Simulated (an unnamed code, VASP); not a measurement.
# HfO2 in two plane-wave programs, part 2 of 3

Aim: how closely do two programs agree when they are given the same cell, functional and k mesh? The cell is taken from a series of runs on this material, whose earlier steps may have relaxed, scaled, displaced or heated it; both programs get it as it stands.

VASP 6.6.1 and the unnamed code.

So far: Starting point; the unnamed code: zone-centre phonons, LDA.

## (3) VASP: zone-centre phonons, LDA

Level of this step: LDA; plane waves and PAW (Hf_pv, O) (VASP).

The same cell, functional (in two slightly different forms) and mesh now go to VASP, with its own data sets.

Lines of VASP's logs that name or quote its potential files are left out.

The input, INCAR:

```
SYSTEM = HfO2
PREC = Accurate
ENCUT = 600
EDIFF = 1E-08
NELM = 120
ISMEAR = 0
SIGMA = 0.01
LREAL = .FALSE.
ALGO = Normal
GGA = CA
NBANDS = 56
LASPH = .TRUE.
LORBIT = 11
LWAVE = .FALSE.
LCHARG = .FALSE.
ISIF = 2
IBRION = 8
GGA_COMPAT = .FALSE.
EFERMI = MIDGAP
KPAR = 2
```

The input, POSCAR:

```
HfO2
1.0
    5.0477867437      0.0000000000     -0.0103227367
    0.0000000000      5.1406316248      0.0000000000
   -0.8573992910      0.0000000000      5.1453386890
Hf O
4 8
Direct
    0.2777668036      0.0427575854      0.2083402429
    0.7222331964      0.5427575854      0.2916597571
    0.7222331964      0.9572424146      0.7916597571
    0.2777668036      0.4572424146      0.7083402429
    0.4462666923      0.7585054525      0.4812599925
    0.5537333077      0.2585054525      0.0187400075
    0.5537333077      0.2414945475      0.5187400075
    0.4462666923      0.7414945475      0.9812599925
    0.0728901614      0.3408263923      0.3377600180
    0.9271098386      0.8408263923      0.1622399820
    0.9271098386      0.6591736077      0.6622399820
    0.0728901614      0.1591736077      0.8377600180
```

The input, KPOINTS:

```
Automatic mesh
0
Gamma
4 4 4
0 0 0
```

The projector-augmented-wave data sets are Hf_pv and O (LDA family, release 64).

The run is started by

```bash
mpirun -np 2 vasp_std
```

The program printed:

```text
[banner, memory and clock lines left out]
running    2 mpi-ranks, on    1 nodes
 distrk:  each k-point on    1 cores,    2 groups
 distr:  one band on    1 cores,    1 groups

 POSCAR found type information on POSCAR HfO
 POSCAR found :  2 types and      12 ions
 LDA part: xc-table for (Slater(with rela. corr.)+CA(PZ))
 , standard interpolation
 POSCAR, INCAR and KPOINTS ok, starting setup
 FFT: planning ... GRIDC
 FFT: planning ... GRID_SOFT
 FFT: planning ... GRID
 WAVECAR not read
 entering main loop
       N       E                     dE             d eps       ncg     rms          rms(c)
DAV:   1     0.593976937499E+03    0.59398E+03   -0.54510E+04  3360   0.176E+03
DAV:   2    -0.116570949444E+03   -0.71055E+03   -0.68914E+03  4176   0.432E+02
DAV:   3    -0.153442578098E+03   -0.36872E+02   -0.36710E+02  3952   0.877E+01
DAV:   4    -0.153930393307E+03   -0.48782E+00   -0.48695E+00  4192   0.109E+01
DAV:   5    -0.153937564171E+03   -0.71709E-02   -0.71688E-02  4032   0.125E+00    0.119E+02
DAV:   6    -0.133672018815E+03    0.20266E+02   -0.10652E+02  3768   0.414E+01    0.981E+01
DAV:   7    -0.133123593215E+03    0.54843E+00   -0.57842E+00  4088   0.117E+01    0.524E+01
DAV:   8    -0.133020242659E+03    0.10335E+00   -0.38747E-01  3904   0.332E+00    0.915E+00
DAV:   9    -0.132989563908E+03    0.30679E-01   -0.12875E-01  3824   0.188E+00    0.431E+00
DAV:  10    -0.132987273342E+03    0.22906E-02   -0.12218E-02  4216   0.534E-01    0.629E-01
DAV:  11    -0.132987283126E+03   -0.97839E-05   -0.14606E-03  4032   0.207E-01    0.335E-01
DAV:  12    -0.132987315334E+03   -0.32207E-04   -0.38565E-04  3920   0.953E-02    0.234E-01
DAV:  13    -0.132987290891E+03    0.24443E-04   -0.13421E-04  3856   0.503E-02    0.192E-02
DAV:  14    -0.132987290463E+03    0.42832E-06   -0.13670E-05  4208   0.184E-02    0.399E-02
DAV:  15    -0.132987290538E+03   -0.75366E-07   -0.16628E-06  3976   0.581E-03    0.722E-03
DAV:  16    -0.132987290531E+03    0.71841E-08   -0.84370E-08  3904   0.137E-03
   1 F= -.13298729E+03 E0= -.13298729E+03  d E =0.000000E+00
 Linear response reoptimize wavefunctions to high precision
DAV:   1    -0.132987290522E+03    0.83846E-08   -0.71548E-08  3408   0.132E-03
DAV:   2    -0.132987290523E+03   -0.80581E-09   -0.70815E-09  2616   0.406E-04
DAV:   3    -0.132987290523E+03   -0.81855E-11   -0.38846E-10  2384   0.883E-05
 Linear response DOF=           9
 Linear response progress:
  Degree of freedom:   1/  9
       N       E                     dE             d eps       ncg     rms          rms(c)
RMM:   1    -0.246983081681E+00   -0.24698E+00    0.25093E+00  4851   0.614E+00
RMM:   2    -0.238057130159E+00    0.89260E-02   -0.40413E-02  6085   0.794E-01    0.105E+00
RMM:   3    -0.237246813016E+00    0.81032E-03   -0.17775E-03  7231   0.136E-01    0.627E-01
RMM:   4    -0.236417538939E+00    0.82927E-03   -0.55393E-04  7796   0.856E-02    0.194E-01
RMM:   5    -0.236235490165E+00    0.18205E-03   -0.14135E-04  9042   0.271E-02    0.492E-02
RMM:   6    -0.236263226013E+00   -0.27736E-04   -0.15960E-05  7659   0.104E-02    0.362E-02
RMM:   7    -0.236271563315E+00   -0.83373E-05   -0.12910E-05  8930   0.320E-03    0.321E-02
RMM:   8    -0.236273200820E+00   -0.16375E-05   -0.55712E-06  8129   0.206E-03    0.369E-03
RMM:   9    -0.236275304955E+00   -0.21041E-05   -0.24968E-06  7465   0.134E-03    0.244E-03
RMM:  10    -0.236275342685E+00   -0.37730E-07   -0.16948E-06  8953   0.491E-04    0.424E-04
RMM:  11    -0.236275236934E+00    0.10575E-06   -0.18816E-07  9044   0.293E-04    0.901E-05
RMM:  12    -0.236275188532E+00    0.48401E-07    0.32578E-07  8710   0.249E-04    0.501E-05
RMM:  13    -0.236275184797E+00    0.37349E-08    0.33660E-07  9303   0.233E-04    0.187E-05
RMM:  14    -0.236275119865E+00    0.64932E-07    0.11258E-06  8831   0.225E-04    0.824E-06
RMM:  15    -0.236275130288E+00   -0.10423E-07    0.89157E-07  9188   0.222E-04    0.952E-06
RMM:  16    -0.236275142783E+00   -0.12494E-07    0.92738E-07  9320   0.221E-04    0.232E-06
RMM:  17    -0.236275139938E+00    0.28442E-08    0.81483E-07  9197   0.220E-04    0.116E-06
RMM:  18    -0.236275150594E+00   -0.10655E-07    0.75904E-07  9138   0.220E-04    0.619E-07
RMM:  19    -0.236275148996E+00    0.15981E-08    0.71079E-07  9106   0.220E-04    0.514E-07
RMM:  20    -0.236275156483E+00   -0.74877E-08    0.69842E-07  9173   0.220E-04    0.521E-07
RMM:  21    -0.236275153776E+00    0.27070E-08    0.65203E-07  9196   0.220E-04    0.389E-07
RMM:  22    -0.236275153661E+00    0.11513E-09    0.74950E-07  9266   0.220E-04    0.404E-07
RMM:  23    -0.236275153586E+00    0.75268E-10    0.63778E-07  9314   0.220E-04    0.376E-07
RMM:  24    -0.236275150777E+00    0.28088E-08    0.77917E-07  9405   0.220E-04    0.384E-07
 first order change of Fermi-energy   0.36230E+00
 force on displaced ion       1 direction 1 : -21.841  -0.126  -0.330
 Linear response progress:
  Degree of freedom:   2/  9
[...]
RMM:   1    -0.377902614621E+00   -0.37790E+00    0.24088E-01  8737   0.220E+00
RMM:   2    -0.365092474182E+00    0.12810E-01   -0.16815E-02  6654   0.424E-01    0.991E-01
RMM:   3    -0.366233453001E+00   -0.11410E-02   -0.18545E-03  6894   0.136E-01    0.532E-01
RMM:   4    -0.367921910136E+00   -0.16885E-02   -0.93075E-04  6582   0.105E-01    0.758E-02
[...]
Linear response progress:
  Degree of freedom:   7/  9
       N       E                     dE             d eps       ncg     rms          rms(c)
RMM:   1    -0.374679072646E+00   -0.37468E+00    0.27354E-01  9278   0.228E+00
RMM:   2    -0.365955713306E+00    0.87234E-02   -0.13616E-02  6509   0.369E-01    0.133E+00
RMM:   3    -0.366928113699E+00   -0.97240E-03   -0.22538E-03  6935   0.152E-01    0.689E-01
RMM:   4    -0.368609603321E+00   -0.16815E-02   -0.11106E-03  6703   0.111E-01    0.106E-01
RMM:   5    -0.368670327284E+00   -0.60724E-04   -0.86192E-05  6997   0.274E-02    0.232E-02
RMM:   6    -0.368603519486E+00    0.66808E-04   -0.78258E-06  7251   0.716E-03    0.124E-02
RMM:   7    -0.368589025879E+00    0.14494E-04   -0.64080E-08  7274   0.220E-03    0.858E-03
RMM:   8    -0.368553929495E+00    0.35096E-04   -0.38322E-08  6798   0.214E-03    0.995E-04
RMM:   9    -0.368562223508E+00   -0.82940E-05   -0.14619E-07  6903   0.653E-04    0.104E-03
RMM:  10    -0.368564083653E+00   -0.18601E-05   -0.17093E-07  7385   0.330E-04    0.208E-04
RMM:  11    -0.368563766865E+00    0.31679E-06   -0.29134E-07  7547   0.270E-04    0.229E-04
RMM:  12    -0.368563714333E+00    0.52532E-07   -0.18987E-07  7815   0.238E-04    0.774E-05
RMM:  13    -0.368563739597E+00   -0.25264E-07   -0.16063E-07  8132   0.226E-04    0.481E-05
RMM:  14    -0.368563727404E+00    0.12193E-07   -0.16250E-07  8424   0.222E-04    0.622E-06
RMM:  15    -0.368563721055E+00    0.63486E-08   -0.17551E-07  8111   0.220E-04    0.195E-06
RMM:  16    -0.368563718320E+00    0.27355E-08   -0.11837E-07  8062   0.219E-04    0.369E-06
RMM:  17    -0.368563719435E+00   -0.11146E-08   -0.17684E-07  7987   0.219E-04    0.112E-06
RMM:  18    -0.368563719002E+00    0.43245E-09   -0.13118E-07  8041   0.219E-04    0.290E-07
RMM:  19    -0.368563718924E+00    0.78312E-10   -0.16663E-07  8120   0.219E-04    0.344E-07
RMM:  20    -0.368563719150E+00   -0.22626E-09   -0.13934E-07  8178   0.219E-04    0.218E-07
RMM:  21    -0.368563719336E+00   -0.18622E-09   -0.17961E-07  8239   0.219E-04    0.196E-07
RMM:  22    -0.368563719276E+00    0.60034E-10   -0.13533E-07  8307   0.219E-04    0.199E-07
RMM:  23    -0.368563719107E+00    0.16932E-09   -0.18512E-07  8367   0.219E-04    0.171E-07
RMM:  24    -0.368563719108E+00   -0.69449E-12   -0.13623E-07  8426   0.219E-04    0.200E-07
 first order change of Fermi-energy  -0.13815E+00
 force on displaced ion       9 direction 1 : -17.447   8.965  -1.244
 Linear response progress:
  Degree of freedom:   8/  9
       N       E                     dE             d eps       ncg     rms          rms(c)
RMM:   1    -0.372587407642E+00   -0.37259E+00    0.26018E-01  9158   0.223E+00
RMM:   2    -0.365297287118E+00    0.72901E-02   -0.12280E-02  6466   0.382E-01    0.118E+00
RMM:   3    -0.366228247722E+00   -0.93096E-03   -0.19036E-03  6887   0.139E-01    0.613E-01
RMM:   4    -0.367857182632E+00   -0.16289E-02   -0.10021E-03  6662   0.106E-01    0.951E-02
RMM:   5    -0.367905619359E+00   -0.48437E-04   -0.61063E-05  7062   0.259E-02    0.224E-02
RMM:   6    -0.367835142137E+00    0.70477E-04   -0.46138E-06  7248   0.714E-03    0.108E-02
RMM:   7    -0.367823739103E+00    0.11403E-04   -0.13501E-06  7285   0.223E-03    0.709E-03
RMM:   8    -0.367790251905E+00    0.33487E-04   -0.69557E-07  6760   0.199E-03    0.108E-03
RMM:   9    -0.367798113574E+00   -0.78617E-05   -0.22768E-08  6870   0.587E-04    0.932E-04
RMM:  10    -0.367800198986E+00   -0.20854E-05    0.33600E-08  7319   0.291E-04    0.192E-04
RMM:  11    -0.367799776491E+00    0.42249E-06    0.38003E-08  7523   0.238E-04    0.216E-04
RMM:  12    -0.367799811376E+00   -0.34884E-07    0.83612E-09  7792   0.209E-04    0.756E-05
RMM:  13    -0.367799900781E+00   -0.89406E-07    0.48367E-08  8080   0.196E-04    0.393E-05
RMM:  14    -0.367799887196E+00    0.13585E-07   -0.83092E-08  8238   0.192E-04    0.481E-06
RMM:  15    -0.367799885424E+00    0.17717E-08    0.62013E-08  8192   0.190E-04    0.278E-06
 first order change of Fermi-energy  -0.10195E+00
 force on displaced ion       9 direction 2 :   8.967 -14.470  -4.087
 Linear response progress:
  Degree of freedom:   9/  9
       N       E                     dE             d eps       ncg     rms          rms(c)
RMM:   1    -0.369875569164E+00   -0.36988E+00    0.26889E-01  9084   0.218E+00
RMM:   2    -0.364446413746E+00    0.54292E-02   -0.11766E-02  6378   0.372E-01    0.955E-01
RMM:   3    -0.365499475969E+00   -0.10531E-02   -0.17716E-03  6901   0.133E-01    0.503E-01
RMM:   4    -0.367089181636E+00   -0.15897E-02   -0.87965E-04  6535   0.101E-01    0.783E-02
RMM:   5    -0.367159564870E+00   -0.70383E-04   -0.76406E-05  7162   0.241E-02    0.319E-02
RMM:   6    -0.367037269425E+00    0.12230E-03   -0.14510E-05  7128   0.114E-02    0.118E-02
RMM:   7    -0.367058295439E+00   -0.21026E-04   -0.88454E-08  7240   0.299E-03    0.673E-03
RMM:   8    -0.367031801133E+00    0.26494E-04   -0.28611E-08  7119   0.195E-03    0.129E-03
RMM:   9    -0.367037609342E+00   -0.58082E-05   -0.32508E-07  6923   0.622E-04    0.117E-03
RMM:  10    -0.367039966700E+00   -0.23574E-05   -0.37654E-07  7398   0.382E-04    0.386E-04
RMM:  11    -0.367039814522E+00    0.15218E-06   -0.19668E-07  7508   0.278E-04    0.126E-04
RMM:  12    -0.367039970380E+00   -0.15586E-06   -0.12540E-07  7856   0.224E-04    0.286E-05
RMM:  13    -0.367040001539E+00   -0.31159E-07   -0.21347E-07  8262   0.213E-04    0.192E-05
RMM:  14    -0.367039987281E+00    0.14258E-07   -0.36825E-07  8258   0.211E-04    0.878E-06
RMM:  15    -0.367039980629E+00    0.66525E-08   -0.36189E-07  8223   0.210E-04    0.894E-07
RMM:  16    -0.367039982066E+00   -0.14380E-08   -0.30396E-07  7991   0.209E-04    0.592E-07
RMM:  17    -0.367039980544E+00    0.15228E-08   -0.34945E-07  7967   0.209E-04    0.541E-07
RMM:  18    -0.367039980740E+00   -0.19631E-09   -0.30675E-07  8036   0.209E-04    0.254E-07
RMM:  19    -0.367039980331E+00    0.40904E-09   -0.33280E-07  8137   0.209E-04    0.191E-07
RMM:  20    -0.367039980467E+00   -0.13593E-09   -0.29955E-07  8193   0.209E-04    0.185E-07
RMM:  21    -0.367039980181E+00    0.28577E-09   -0.33571E-07  8265   0.209E-04    0.105E-07
RMM:  22    -0.367039980134E+00    0.47066E-10   -0.30199E-07  8347   0.209E-04    0.164E-07
RMM:  23    -0.367039979941E+00    0.19331E-09   -0.33697E-07  8394   0.209E-04    0.990E-08
 first order change of Fermi-energy  -0.72801E-01
 force on displaced ion       9 direction 3 :  -1.244  -4.086 -12.121
 Linear response finished
```

(Part 2 of 3 ends here.)

[Lines on the potential files, build, host, timing and source positions are cut from VASP's logs without a mark.]

[Logs are printed without paths, hosts, clocks, repeated set-up lines and the standing remarks that a program may print on its own settings, such as how far it seeks lower states.]

[Hosts, paths, dates, database ids (printed as entryN), source tags and the programs' standing remarks are cut or masked in the printed files.]

[VASP runs that did not converge can be left out without a line of their own.]
